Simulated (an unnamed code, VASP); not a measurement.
## LaB8: VASP beside the unnamed code

One calculation is typed for both programs; each brings its own data sets and cutoff. How far apart do they land? The structure shown is the end of the VASP relaxation below.

Program: the unnamed code. Level of theory: plane waves, with VASP 6.6.1 beside it; single point at PBE. Results are calculated unless marked as measured.

### 1. Set-up

The cell holds 27 atoms: 3 La and 24 B. Cell: a = 7.195 Å, b = 7.195 Å, c = 7.195 Å, α = 109.5°, β = 109.5°, γ = 109.5°. It derives from LaB6. Nearest the centre at fractional (0.250, 0.250, 0.000): La1 at 2.08 Å, B23 at 2.22 Å, B14 at 2.22 Å, B19 at 2.23 Å, B20 at 2.23 Å, B26 at 2.23 Å, B24 at 2.23 Å, B13 at 2.23 Å.

### 2. VASP: relaxation, PBE

This run makes the geometry at which the two programs are then compared.

Lines of VASP's logs that name or quote its potential files are left out.

Input file INCAR:

```
SYSTEM = LaB8
PREC = Normal
ENCUT = 320
EDIFF = 1E-05
NELM = 120
ISMEAR = 1
SIGMA = 0.15
LREAL = Auto
ALGO = Fast
GGA = PE
NBANDS = 72
LASPH = .TRUE.
LORBIT = 11
LWAVE = .FALSE.
LCHARG = .FALSE.
KPAR = 3
IBRION = 2
NSW = 60
ISIF = 2
EDIFFG = -0.05
POTIM = 0.4
MAXMIX = 40
ISYM = 0
```

Input file POSCAR:

```
LaB8
1.0
   -4.1541656220      4.1541656220      4.1541656220
    4.1541656220     -4.1541656220      4.1541656220
    4.1541656220      4.1541656220     -4.1541656220
La B
3 24
Direct
    0.5027732530      0.5016273335      0.0028097155
    0.5032539156     -0.0020624663      0.4990424037
    0.0022764872      0.4995850410      0.5001063147
    0.6515238564      0.6521634801      0.5007764609
    0.1485866493      0.1472060011      0.4978350309
    0.1495309896      0.6508769256      0.0015371759
    0.6495398592      0.1482767507     -0.0025013464
    0.3553991303      0.3516205936      0.5024516618
    0.8448926319      0.8429135359      0.4889263545
    0.8508980503      0.3493674579     -0.0005020200
    0.3462747616      0.8540497513      0.0024212275
    0.6532922769      0.5065135462      0.6566135413
    0.1465752197     -0.0008342027      0.6449347673
    0.1455401905      0.4986177427      0.1474472900
    0.6476285933     -0.0004099828      0.1476917258
    0.4988669074      0.6491504704      0.6504548910
    0.0029175901      0.1523410149      0.6537138986
    0.0005541721      0.6469626385      0.1499309657
    0.4996212953      0.1544570389      0.1496756826
    0.3460989800      0.4991960770      0.3468063086
    0.8481529462     -0.0022341089      0.3506475275
    0.8492174962      0.4962107369      0.8476753732
    0.3477199565     -0.0034020833      0.8522558686
    0.5022317842      0.3497567774      0.3534209881
    0.0024209202      0.8485189131      0.3497196291
   -0.0043980769      0.3484501456      0.8511862006
    0.5007931693      0.8514621783      0.8485225941
```

Input file KPOINTS:

```
Automatic mesh
0
Gamma
3 3 3
0 0 0
```

Potentials, in the order of the species: La and B (PBE family, release 64).

The run is started by

```bash
mpirun -np 3 vasp_std
```

Numbers of over 12 decimals in the logs are rounded to 6 here.

Output:

```text
[banner, memory and clock lines left out]
running    3 mpi-ranks, on    1 nodes
 distrk:  each k-point on    1 cores,    3 groups
 distr:  one band on    1 cores,    1 groups

 POSCAR found type information on POSCAR LaB
 POSCAR found :  2 types and      27 ions
 LDA part: xc-table for (Slater+PW92), standard interpolation
 POSCAR, INCAR and KPOINTS ok, starting setup
 FFT: planning ... GRIDC
 FFT: planning ... GRID_SOFT
 FFT: planning ... GRID
 WAVECAR not read
 entering main loop
       N       E                     dE             d eps       ncg     rms          rms(c)
DAV:   1     0.906639164267E+03    0.90664E+03   -0.28174E+04  2088   0.121E+03
DAV:   2     0.437071351047E+02   -0.86293E+03   -0.76715E+03  2296   0.321E+02
DAV:   3    -0.184197128591E+03   -0.22790E+03   -0.21903E+03  2792   0.159E+02
DAV:   4    -0.204617105086E+03   -0.20420E+02   -0.20074E+02  3488   0.622E+01
DAV:   5    -0.205892683172E+03   -0.12756E+01   -0.12669E+01  3784   0.160E+01    0.188E+01
RMM:   6    -0.188561823369E+03    0.17331E+02   -0.33379E+01  2766   0.183E+01    0.101E+01
RMM:   7    -0.187106146882E+03    0.14557E+01   -0.33880E+01  2920   0.150E+01    0.447E+00
RMM:   8    -0.186609459744E+03    0.49669E+00   -0.37948E+00  2821   0.886E+00    0.272E+00
RMM:   9    -0.186712707126E+03   -0.10325E+00   -0.14278E+00  2930   0.431E+00    0.135E+00
RMM:  10    -0.186671049862E+03    0.41657E-01   -0.66303E-01  3008   0.287E+00    0.394E-01
RMM:  11    -0.186707163201E+03   -0.36113E-01   -0.31175E-01  3223   0.155E+00    0.431E-01
RMM:  12    -0.186704240028E+03    0.29232E-02   -0.11109E-01  3214   0.100E+00    0.255E-01
RMM:  13    -0.186706596019E+03   -0.23560E-02   -0.10529E-01  3096   0.106E+00    0.687E-02
RMM:  14    -0.186711790133E+03   -0.51941E-02   -0.61253E-02  3425   0.595E-01    0.543E-02
[...]
RMM:  41    -0.186741884301E+03   -0.11323E-03   -0.15885E-03  2475   0.108E-01    0.668E-02
RMM:  42    -0.186741987820E+03   -0.10352E-03   -0.14094E-03  2421   0.104E-01    0.662E-02
RMM:  43    -0.186742077811E+03   -0.89992E-04   -0.12837E-03  2408   0.100E-01    0.631E-02
RMM:  44    -0.186742161424E+03   -0.83613E-04   -0.11509E-03  2375   0.959E-02    0.629E-02
RMM:  45    -0.186742238082E+03   -0.76657E-04   -0.10535E-03  2343   0.906E-02    0.631E-02
RMM:  46    -0.186742285870E+03   -0.47788E-04   -0.93021E-04  2314   0.898E-02    0.514E-02
RMM:  47    -0.186742350804E+03   -0.64934E-04   -0.87598E-04  2257   0.879E-02    0.535E-02
RMM:  48    -0.186742409260E+03   -0.58456E-04   -0.78647E-04  2237   0.819E-02    0.559E-02
[...]
RMM:  87    -0.186743062078E+03   -0.65725E-05   -0.10882E-04  1180   0.255E-02    0.277E-02
RMM:  88    -0.186743065822E+03   -0.37435E-05   -0.10701E-04  1188   0.258E-02    0.239E-02
RMM:  89    -0.186743071065E+03   -0.52427E-05   -0.10325E-04  1203   0.259E-02    0.231E-02
RMM:  90    -0.186743075322E+03   -0.42571E-05   -0.10136E-04  1169   0.241E-02    0.201E-02
RMM:  91    -0.186743079855E+03   -0.45335E-05   -0.96428E-05  1299   0.243E-02
   1 F= -.18674308E+03 E0= -.18674191E+03  d E =-.186743E+03
[... from here on, the cycles between the ionic steps are left out ...]
   2 F= -.18691697E+03 E0= -.18691561E+03  d E =-.173892E+00
   3 F= -.18694491E+03 E0= -.18694338E+03  d E =-.201831E+00
   4 F= -.18698958E+03 E0= -.18698871E+03  d E =-.446702E-01
   5 F= -.18698999E+03 E0= -.18698905E+03  d E =-.450830E-01
   6 F= -.18699805E+03 E0= -.18699726E+03  d E =-.805580E-02
   7 F= -.18699806E+03 E0= -.18699727E+03  d E =-.806216E-02
   8 F= -.18700136E+03 E0= -.18700058E+03  d E =-.330762E-02
   9 F= -.18700137E+03 E0= -.18700059E+03  d E =-.331843E-02
 curvature:  -0.70 expect dE=-0.192E-02 dE for cont linesearch -0.432E-05
 trial: gam= 0.38304 g(F)=  0.275E-02 g(S)=  0.000E+00 ort = 0.247E-03 (trialstep = 0.937E+00)
 search vector abs. value=  0.439E-02
 bond charge predicted
       N       E                     dE             d eps       ncg     rms          rms(c)
DAV:   1    -0.187002319976E+03   -0.94527E-03   -0.16588E-01  2200   0.149E+00    0.959E-02
RMM:   2    -0.187002977663E+03   -0.65769E-03   -0.84608E-03  2592   0.618E-01    0.517E-02
RMM:   3    -0.187003115576E+03   -0.13791E-03   -0.23575E-03  2766   0.174E-01    0.366E-02
RMM:   4    -0.187003123497E+03   -0.79205E-05   -0.50714E-04  2729   0.844E-02    0.200E-02
RMM:   5    -0.187003121380E+03    0.21171E-05   -0.14639E-04  2363   0.525E-02    0.890E-03
RMM:   6    -0.187003124811E+03   -0.34307E-05   -0.60536E-05  1846   0.460E-02
  10 F= -.18700312E+03 E0= -.18700225E+03  d E =-.175020E-02
 trial-energy change:   -0.001750  1 .order   -0.001694   -0.002666   -0.000722
 step:   1.2211(harm=  1.2854)  dis= 0.00428  next Energy=  -187.003236 (dE=-0.186E-02)
 reached required accuracy - stopping structural energy minimisation
```

Hardware: 3 MPI ranks of Intel Xeon 6975P-C (Granite Rapids), shared host.

Parts of OUTCAR (step 2):

```text
ion  position               nearest neighbor table
   1  0.503  0.502  0.003-
   2  0.503  0.998  0.499-
   3  0.002  0.500  0.500-
   4  0.652  0.652  0.501-   9 1.65  12 1.77  16 1.78  24 1.78  20 1.79
   5  0.149  0.147  0.498-   8 1.69  13 1.73  25 1.75  21 1.77  17 1.77
   6  0.150  0.651  0.002-  11 1.66  18 1.75  14 1.75  22 1.76  26 1.78
   7  0.650  0.148  0.997-  10 1.66  27 1.74  15 1.76  23 1.77  19 1.78
   8  0.355  0.352  0.502-   5 1.69  24 1.74  16 1.75  12 1.75  20 1.78
   9  0.845  0.843  0.489-   4 1.65  21 1.72  25 1.74  13 1.77  17 1.82
  10  0.851  0.349  0.999-   7 1.66  26 1.72  14 1.73  18 1.75  22 1.75
  11  0.346  0.854  0.002-   6 1.66  23 1.72  19 1.77  15 1.77  27 1.81
  12  0.653  0.507  0.657-  22 1.65  16 1.75   8 1.75   4 1.77  24 1.78
  13  0.147  0.999  0.645-  23 1.71   5 1.73  25 1.73  17 1.74   9 1.77
  14  0.146  0.499  0.147-  20 1.66  18 1.72  10 1.73  26 1.74   6 1.75
  15  0.648  1.000  0.148-  21 1.68   7 1.76  27 1.76  11 1.77  19 1.78
  16  0.499  0.649  0.650-  27 1.66  12 1.75   8 1.75   4 1.78  20 1.78
  17  0.003  0.152  0.654-  26 1.67  13 1.74   5 1.77  21 1.78   9 1.82
  18  0.001  0.647  0.150-  25 1.66  14 1.72   6 1.75  10 1.75  22 1.78
  19  0.500  0.154  0.150-  24 1.65  23 1.75  11 1.77   7 1.78  15 1.78
  20  0.346  0.499  0.347-  14 1.66   8 1.78  16 1.78   4 1.79  24 1.80
  21  0.848  0.998  0.351-  15 1.68   9 1.72   5 1.77  17 1.78  25 1.78
  22  0.849  0.496  0.848-  12 1.65  26 1.73  10 1.75   6 1.76  18 1.78
  23  0.348  0.997  0.852-  13 1.71  11 1.72  19 1.75  27 1.75   7 1.77
  24  0.502  0.350  0.353-  19 1.65   8 1.74   4 1.78  12 1.78  20 1.80
  25  0.002  0.849  0.350-  18 1.66  13 1.73   9 1.74   5 1.75  21 1.78
  26  0.996  0.348  0.851-  17 1.67  10 1.72  22 1.73  14 1.74   6 1.78
  27  0.501  0.851  0.849-  16 1.66   7 1.74  23 1.75  15 1.76  11 1.81

 Found     14 irreducible k-points:

   k-points           NKPTS =     14   k-points in BZ     NKDIM =     14   number of bands    NBANDS=     72

   dimension x,y,z NGX =    32 NGY =   32 NGZ =   32
   dimension x,y,z NGXF=    64 NGYF=   64 NGZF=   64

   ENCUT  =  320.0 eV  23.52 Ry    4.85 a.u.  10.49 10.49 10.49*2*pi/ulx,y,z

   NELECT =     105.0000    total number of electrons

 k-points in reciprocal lattice and weights: Automatic mesh
   0.00000000  0.00000000  0.00000000       0.037
   0.33333333  0.00000000  0.00000000       0.074
   0.00000000  0.33333333  0.00000000       0.074
   0.00000000  0.00000000  0.33333333       0.074
   0.33333333  0.00000000 -0.33333333       0.074
   0.33333333 -0.33333333  0.00000000       0.074
   0.00000000  0.33333333 -0.33333333       0.074
   0.33333333  0.33333333  0.00000000       0.074
  -0.00000000  0.33333333  0.33333333       0.074
[...]
0.33333333 -0.33333333  0.33333333       0.074
   0.33333333  0.33333333 -0.33333333       0.074

 average (electrostatic) potential at core
       1 -97.9869       2 -97.9845       3 -97.9868       4 -25.3887       5 -25.3874
       6 -25.3798       7 -25.3834       8 -25.3810       9 -25.3829      10 -25.3889
      11 -25.3884      12 -25.3862      13 -25.3774      14 -25.3876      15 -25.3812
      16 -25.3934      17 -25.3814      18 -25.3783      19 -25.3905      20 -25.3815
      21 -25.3911      22 -25.3795      23 -25.3883      24 -25.3775      25 -25.3902
      26 -25.3903      27 -25.3814

 E-fermi :   6.4893

 k-point     1 :       0.0000    0.0000    0.0000
  band No.  band energies     occupation
    ...
     48       4.5463      2.00000
     49       4.5484      2.00000
     50       5.5949      2.00000
     51       5.5984      2.00000
     52       5.6005      2.00000
     53       7.3947     -0.00000
     54       7.3960     -0.00000
     55       7.3991     -0.00000
     56       7.8886     -0.00000
     57       7.8891     -0.00000
    ...

 k-point     2 :       0.3333    0.0000    0.0000
  band No.  band energies     occupation
    ...
     48       4.2539      2.00000
     49       4.5496      2.00000
     50       4.5935      2.00000
     51       4.6924      2.00000
     52       5.3674      2.00000
     53       7.1157     -0.00000
     54       7.2255     -0.00000
     55       7.5171     -0.00000
     56       7.7227     -0.00000
     57       7.9213     -0.00000
    ...

 k-point     3 :       0.0000    0.3333    0.0000
  band No.  band energies     occupation
    ...
     48       4.2538      2.00000
     49       4.5500      2.00000
     50       4.5866      2.00000
     51       4.6980      2.00000
     52       5.3689      2.00000
     53       7.1162     -0.00000
     54       7.2216     -0.00000
     55       7.5141     -0.00000
     56       7.7215     -0.00000
     57       7.9198     -0.00000
    ...

  Total       -2.2419643     -2.1770229     -2.2332900     -0.0372147     -0.0081319     -0.0244126
  in kB      -12.5264460    -12.1636013    -12.4779799     -0.2079285     -0.0454348     -0.1363997
  external PRESSURE =     -12.3893424 kB  Pullay stress =       0.0000000 kB

  energy-cutoff  :      320.00
  volume of cell :      286.76
      direct lattice vectors                 reciprocal lattice vectors
    -4.154165622  4.154165622  4.154165622     0.000000000  0.120361114  0.120361114
     4.154165622 -4.154165622  4.154165622     0.120361114  0.000000000  0.120361114
     4.154165622  4.154165622 -4.154165622     0.120361114  0.120361114  0.000000000

 POSITION                                       TOTAL-FORCE (eV/Angst)
 -----------------------------------------------------------------------------------
     -0.00024      0.00263      4.15411        -0.006577     -0.008471     -0.003788
      4.14766      0.00517      4.15530         0.015746     -0.011454     -0.008231
      4.14895      0.00408      0.00043         0.007232     -0.013879     -0.007011
      2.09115      2.08581      3.31844        -0.005218      0.003970      0.002373
      2.06183      2.06703     -0.83522        -0.000278     -0.017491     -0.021675
      2.08669     -2.08530      3.31469         0.001970     -0.011119      0.017858
      2.06550      6.23703     -0.83897        -0.007574      0.004001     -0.013699
      2.06545      2.06951      0.83561         0.003368     -0.006218     -0.007594
      2.08573      2.08304      4.98998        -0.001376      0.004584     -0.023420
      2.05993      6.24065      0.83174         0.023581     -0.004658      0.006176
      2.09344     -2.09021      4.98529        -0.020487      0.008007      0.012137
      2.09232      3.32071      2.09073        -0.007725     -0.031638     -0.004536
      6.23880     -0.83935      2.06227         0.020409      0.007529      0.008266
      2.06020     -0.83438      2.05970         0.010009     -0.002090      0.008008
      2.06633     -0.84000      6.24132        -0.014754      0.022850      0.003946
      3.32141      2.08711      2.08720        -0.017277     -0.004012     -0.012873
     -0.84005      6.23872      2.06448         0.013806      0.001673      0.022720
     -0.84065      2.06910      6.23861         0.034776     -0.023824     -0.006967
     -0.83223      2.06499      2.06409        -0.015097     -0.011723      0.006015
      2.06394      0.83558      2.06106         0.009573      0.028626      0.014078
      2.05980      0.83137      6.24545         0.022107      0.012942     -0.006191
      2.08751      4.99054      2.08817        -0.002627      0.006216     -0.006984
      6.24695      0.83080      2.06039        -0.016525      0.025797      0.002717
      0.83851      2.06920      2.06743        -0.022143     -0.008610     -0.014504
      0.83040      2.06237      6.24177         0.014583      0.031187      0.000734
      0.83191      6.24197      2.06392        -0.025581     -0.012560     -0.001464
      4.99301      2.08271      2.08114        -0.013922      0.010369      0.033908
 -----------------------------------------------------------------------------------
    total drift:                               -0.023240      0.021168      0.006956

  FREE ENERGIE OF THE ION-ELECTRON SYSTEM (eV)
  ---------------------------------------------------
  free  energy   TOTEN  =      -187.0031248106 eV

  energy  without entropy=     -187.0005017562  energy(sigma->0) =     -187.00225046

 reached required accuracy - stopping structural energy minimisation

 total charge
# of ion       s       p       d       f       tot
--------------------------------------------------
    1        1.996   5.672   0.584   0.192   8.444
    2        1.996   5.672   0.584   0.192   8.444
    3        1.996   5.672   0.584   0.192   8.444
    4        0.704   1.361   0.000   0.000   2.066
    5        0.704   1.361   0.000   0.000   2.065
    6        0.705   1.364   0.000   0.000   2.069
    7        0.705   1.362   0.000   0.000   2.067
    8        0.705   1.363   0.000   0.000   2.068
    9        0.705   1.364   0.000   0.000   2.068
   10        0.705   1.362   0.000   0.000   2.067
   11        0.704   1.362   0.000   0.000   2.066
   12        0.704   1.361   0.000   0.000   2.066
   13        0.705   1.363   0.000   0.000   2.068
   14        0.705   1.363   0.000   0.000   2.067
   15        0.705   1.363   0.000   0.000   2.068
   16        0.704   1.360   0.000   0.000   2.065
   17        0.705   1.363   0.000   0.000   2.067
   18        0.705   1.364   0.000   0.000   2.069
   19        0.704   1.361   0.000   0.000   2.066
   20        0.705   1.363   0.000   0.000   2.067
   21        0.704   1.361   0.000   0.000   2.065
   22        0.705   1.363   0.000   0.000   2.068
   23        0.704   1.361   0.000   0.000   2.065
   24        0.705   1.364   0.000   0.000   2.069
   25        0.704   1.361   0.000   0.000   2.065
   26        0.704   1.362   0.000   0.000   2.066
   27        0.705   1.364   0.000   0.000   2.068
--------------------------------------------------
tot         22.898  49.712   1.752   0.576  74.938

[... 3 further parts left out ...]
```

(Continued in part 2 of 2.)

[Lines on the potential files, build, host, timing and source positions are cut from VASP's logs without a mark.]

[Logs are printed without paths, hosts, clocks, repeated set-up lines and the standing remarks that a program may print on its own settings, such as how far it seeks lower states.]

[Hosts, paths, dates, database ids (printed as entryN), source tags and the programs' standing remarks are cut or masked in the printed files.]
